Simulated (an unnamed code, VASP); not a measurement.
## Cross-check of BaAs2Ru2 between VASP and the unnamed code

Wanted: the spread between two codes on one cell, functional and k mesh. The cell comes out of the VASP series on this material, whose earlier steps may have relaxed, scaled or displaced it; both programs get it as it stands.

Program: the unnamed code. Level of theory: plane waves, with VASP 6.6.1 beside it; relaxation of cell and atoms at PBE. Results are calculated unless marked as measured.

### Step 1. The starting structure

Symmetry: I4/mmm, No. 139, tetragonal system. Conventional cell: a = 4.199 Å, b = 4.199 Å, c = 12.388 Å, α = 90.00°, β = 90.00°, γ = 90.00°. Nearest to Ba lie 8 As at 3.50 Å and 8 Ru at 3.74 Å. Nearest to Ru lie 4 As at 2.44 Å and 4 Ru at 2.97 Å and 4 Ba at 3.74 Å. Nearest to As lie 4 Ru at 2.44 Å and 4 Ba at 3.50 Å. Farther neighbours are not listed.

Coordinates:

```xyz
5
Lattice="-2.0995 2.0995 6.1942 2.0995 -2.0995 6.1942 2.0995 2.0995 -6.1942" Properties=species:S:1:pos:R:3 pbc="T T T"
Ba    0.0000    0.0000    0.0000
Ru    2.0995    0.0000    3.0971
Ru    0.0000    2.0995    3.0971
As    0.0000    0.0000    4.3361
As    0.0000    0.0000    8.0523
```

### Step 2. VASP: relaxation of cell and atoms, PBE

The relaxed volume is the usual yardstick between codes: its relative difference is about their pressure difference at one cell divided by the bulk modulus.

Lines of VASP's logs that name or quote its potential files are left out.

The input, INCAR:

```
SYSTEM = BaAs2Ru2
PREC = Accurate
ENCUT = 450
EDIFF = 1E-06
NELM = 100
ISMEAR = 1
SIGMA = 0.15
LREAL = .FALSE.
ALGO = Normal
GGA = PE
NBANDS = 30
LASPH = .TRUE.
LORBIT = 11
LWAVE = .FALSE.
LCHARG = .FALSE.
KPAR = 8
IBRION = 2
NSW = 50
ISIF = 3
EDIFFG = -0.006
```

The input, POSCAR:

```
BaAs2Ru2
1.0
   -2.0995439899      2.0995439899      6.1941938351
    2.0995439899     -2.0995439899      6.1941938351
    2.0995439899      2.0995439899     -6.1941938351
Ba Ru As
1 2 2
Direct
    0.0000000000      0.0000000000      0.0000000000
    0.2500000000      0.7500000000      0.5000000000
    0.7500000000      0.2500000000      0.5000000000
    0.3500120101      0.3500120101      0.0000000000
    0.6499879899      0.6499879899      0.0000000000
```

The input, KPOINTS:

```
Automatic mesh
0
Gamma
10 10 10
0 0 0
```

Potentials, in the order of the species: Ba_sv, Ru_pv and As (PBE family, release 64).

On the command line:

```console
mpirun -np 8 vasp_std
```

Numbers of over 12 decimals in the logs are rounded to 6 here.

What it wrote:

```text
[banner, memory and clock lines left out]
running    8 mpi-ranks, on    1 nodes
 distrk:  each k-point on    1 cores,    8 groups
 distr:  one band on    1 cores,    1 groups

 POSCAR found type information on POSCAR BaRuAs
 POSCAR found :  3 types and       5 ions
|                                                                             |
|           W    W    AA    RRRRR   N    N  II  N    N   GGGG   !!!           |
|           W    W   A  A   R    R  NN   N  II  NN   N  G    G  !!!           |
|           W    W  A    A  R    R  N N  N  II  N N  N  G       !!!           |
|           W WW W  AAAAAA  RRRRR   N  N N  II  N  N N  G  GGG   !            |
|           WW  WW  A    A  R   R   N   NN  II  N   NN  G    G                |
|           W    W  A    A  R    R  N    N  II  N    N   GGGG   !!!           |
|                                                                             |
|     For optimal performance we recommend to set                             |
|       NCORE = 2 up to number-of-cores-per-socket                            |
|     NCORE specifies how many cores store one orbital (NPAR=cpu/NCORE).      |
|     This setting can greatly improve the performance of VASP for DFT.       |
|     The default, NCORE=1 might be grossly inefficient on modern             |
|     multi-core architectures or massively parallel machines. Do your        |
|     Unfortunately you need to use the default for GW and RPA                |
|     calculations (for HF NCORE is supported but not extensively tested      |
|     yet).                                                                   |
|                                                                             |

 LDA part: xc-table for (Slater+PW92), standard interpolation
 POSCAR, INCAR and KPOINTS ok, starting setup
 FFT: planning ... GRIDC
 FFT: planning ... GRID_SOFT
 FFT: planning ... GRID
 WAVECAR not read
 entering main loop
       N       E                     dE             d eps       ncg     rms          rms(c)
DAV:   1     0.377247798227E+03    0.37725E+03   -0.24269E+04  6848   0.136E+03
DAV:   2    -0.139453428608E+02   -0.39119E+03   -0.37426E+03  7128   0.364E+02
DAV:   3    -0.335872919122E+02   -0.19642E+02   -0.19023E+02  8210   0.735E+01
DAV:   4    -0.340206396075E+02   -0.43335E+00   -0.43182E+00  7906   0.942E+00
DAV:   5    -0.340329796137E+02   -0.12340E-01   -0.12336E-01  8334   0.143E+00    0.162E+01
DAV:   6    -0.334444626025E+02    0.58852E+00   -0.60901E+00  7000   0.162E+01    0.522E+00
DAV:   7    -0.331539462996E+02    0.29052E+00   -0.18152E+00  6930   0.930E+00    0.489E+00
DAV:   8    -0.330754298695E+02    0.78516E-01   -0.29526E-01  7196   0.375E+00    0.810E-01
DAV:   9    -0.330751432506E+02    0.28662E-03   -0.32652E-02  7550   0.968E-01    0.224E-01
DAV:  10    -0.330751684518E+02   -0.25201E-04   -0.41115E-03  7184   0.436E-01    0.582E-02
DAV:  11    -0.330752268564E+02   -0.58405E-04   -0.20606E-04  7238   0.851E-02    0.332E-02
DAV:  12    -0.330752436907E+02   -0.16834E-04   -0.53167E-05  7794   0.356E-02    0.130E-02
DAV:  13    -0.330752430508E+02    0.63993E-06   -0.71249E-06  6560   0.166E-02
   1 F= -.33075243E+02 E0= -.33075687E+02  d E =-.330752E+02
 curvature:   0.00 expect dE= 0.000E+00 dE for cont linesearch  0.000E+00
 trial: gam= 0.00000 g(F)=  0.711E-06 g(S)=  0.816E-05 ort = 0.000E+00 (trialstep = 0.100E+01)
 search vector abs. value=  0.887E-05
 reached required accuracy - stopping structural energy minimisation
```

OUTCAR, selected parts (step 2):

```text
ion  position               nearest neighbor table
   1  0.000  0.000  0.000-   5 3.50   5 3.50   5 3.50   4 3.50   5 3.50   4 3.50   4 3.50   4 3.50
                             2 3.74   3 3.74   3 3.74   2 3.74   3 3.74   2 3.74   2 3.74   3 3.74
   2  0.250  0.750  0.500-   4 2.44   5 2.44   4 2.44   5 2.44   3 2.97   3 2.97   3 2.97   3 2.97
                             1 3.74   1 3.74   1 3.74   1 3.74
   3  0.750  0.250  0.500-   4 2.44   5 2.44   4 2.44   5 2.44   2 2.97   2 2.97   2 2.97   2 2.97
                             1 3.74   1 3.74   1 3.74   1 3.74
   4  0.350  0.350  0.000-   2 2.44   3 2.44   2 2.44   3 2.44   1 3.50   1 3.50   1 3.50   1 3.50

  LATTYP: Found a body centered tetragonal cell.
 ALAT       =     4.1990879798
 C/A-ratio  =     2.9502567533

 Subroutine GETGRP returns: Found 16 space group operations
 (whereof 16 operations were pure point group operations)

The static configuration has the point symmetry D_4h.

 Found    102 irreducible k-points:

   k-points           NKPTS =    102   k-points in BZ     NKDIM =    102   number of bands    NBANDS=     30

   dimension x,y,z NGX =    48 NGY =   48 NGZ =   48
   dimension x,y,z NGXF=    96 NGYF=   96 NGZF=   96

   ENCUT  =  450.0 eV  33.07 Ry    5.75 a.u.  11.88 11.88 11.88*2*pi/ulx,y,z

   NELECT =      48.0000    total number of electrons

 k-points in reciprocal lattice and weights: Automatic mesh
   0.00000000  0.00000000  0.00000000       0.001
   0.10000000  0.00000000 -0.00000000       0.008
   0.20000000  0.00000000 -0.00000000       0.008
   0.30000000  0.00000000 -0.00000000       0.008
   0.40000000  0.00000000  0.00000000       0.008
   0.50000000  0.00000000 -0.00000000       0.004
   0.10000000  0.10000000 -0.00000000       0.008
   0.20000000  0.10000000 -0.00000000       0.016
   0.30000000  0.10000000 -0.00000000       0.016
[...]
-0.40000000 -0.40000000  0.40000000       0.002
   0.50000000  0.50000000  0.50000000       0.001

 average (electrostatic) potential at core
       1 -33.9354       2 -72.9283       3 -72.9283       4 -48.3629       5 -48.3629

 E-fermi :   6.3530

 k-point     1 :       0.0000    0.0000    0.0000
  band No.  band energies     occupation
    ...
     20       5.3026      2.00000
     21       5.4249      2.00000
     22       6.1536      2.06800
     23       6.2837      1.69683
     24       6.2837      1.69683
     25       6.8092     -0.00015
     26       7.5026     -0.00000
     27       8.5749     -0.00000
     28       9.4667      0.00000
     29       9.4667      0.00000
    ...

 k-point     2 :       0.1000    0.0000   -0.0000
  band No.  band energies     occupation
    ...
     20       5.2421      2.00000
     21       5.4608      2.00000
     22       6.0352      2.01069
     23       6.1674      2.07087
     24       6.1791      2.06948
     25       6.8710     -0.00001
     26       7.5387     -0.00000
     27       8.5789     -0.00000
     28       9.1504     -0.00000
     29       9.5440      0.00000
    ...

 k-point     3 :       0.2000    0.0000   -0.0000
  band No.  band energies     occupation
    ...
     20       5.0975      2.00000
     21       5.5215      2.00000
     22       5.7105      2.00000
     23       5.8794      2.00008
     24       5.9029      2.00019
     25       6.8958     -0.00000
     26       7.6659     -0.00000
     27       8.6568     -0.00000
     28       8.7939     -0.00000
     29       9.6352      0.00000
    ...

  Total       -0.0172996     -0.0172996     -0.0157228      0.0000000     -0.0000000      0.0000000
  in kB       -0.2537765     -0.2537765     -0.2306457      0.0000000     -0.0000000      0.0000000
  external PRESSURE =      -0.2460662 kB  Pullay stress =       0.0000000 kB

  energy-cutoff  :      450.00
  volume of cell :      109.22
      direct lattice vectors                 reciprocal lattice vectors
    -2.099543990  2.099543990  6.194193835     0.000000000  0.238146951  0.080720755
     2.099543990 -2.099543990  6.194193835     0.238146951  0.000000000  0.080720755
     2.099543990  2.099543990 -6.194193835     0.238146951  0.238146951  0.000000000

 POSITION                                       TOTAL-FORCE (eV/Angst)
 -----------------------------------------------------------------------------------
      0.00000      0.00000      0.00000         0.000000      0.000000      0.000000
      2.09954      0.00000      3.09710         0.000000      0.000000      0.000000
      0.00000      2.09954      3.09710         0.000000      0.000000      0.000000
      0.00000      0.00000      4.33608        -0.000000     -0.000000      0.002714
      0.00000      0.00000      8.05230        -0.000000     -0.000000     -0.002714
 -----------------------------------------------------------------------------------
    total drift:                                0.000000     -0.000000      0.000000

  FREE ENERGIE OF THE ION-ELECTRON SYSTEM (eV)
  ---------------------------------------------------
  free  energy   TOTEN  =       -33.0752430508 eV

  energy  without entropy=      -33.0765752429  energy(sigma->0) =      -33.07568711

 reached required accuracy - stopping structural energy minimisation

 total charge
# of ion       s       p       d       tot
------------------------------------------
    1        2.005   5.596   0.320   7.921
    2        0.309   6.223   6.178  12.709
    3        0.309   6.223   6.178  12.709
    4        1.207   1.539   0.095   2.841
    5        1.207   1.539   0.095   2.841
--------------------------------------------------
tot          5.036  21.119  12.865  39.020

[... 3 further parts left out ...]
```

CONTCAR:

```
BaAs2Ru2
   1.00000000000000
    -2.0995439898999999    2.0995439898999999    6.1941938351000001
     2.0995439898999999   -2.0995439898999999    6.1941938351000001
     2.0995439898999999    2.0995439898999999   -6.1941938351000001
  Ba              Ru              As
     1     2     2
Direct
     0.0000000000000000    0.0000000000000000    0.0000000000000000
     0.2500000000000000    0.7500000000000000    0.5000000000000000
     0.7500000000000000    0.2500000000000000    0.5000000000000000
     0.3500120101000022    0.3500120101000022    0.0000000000000000
     0.6499879898999978    0.6499879898999978    0.0000000000000000
```

Harder data sets than Ba_sv exist (the GW ones), and pressures, volumes and forces can shift noticeably with them. The run keeps the 16 symmetry operations of its start, so it cannot find a distortion of lower symmetry.

(Continued in part 2 of 2.)

[Lines on the potential files, build, host, timing and source positions are cut from VASP's logs without a mark.]

[Logs are printed without paths, hosts, clocks, repeated set-up lines and the standing remarks that a program may print on its own settings, such as how far it seeks lower states.]

[Hosts, paths, dates, database ids (printed as entryN), source tags and the programs' standing remarks are cut or masked in the printed files.]
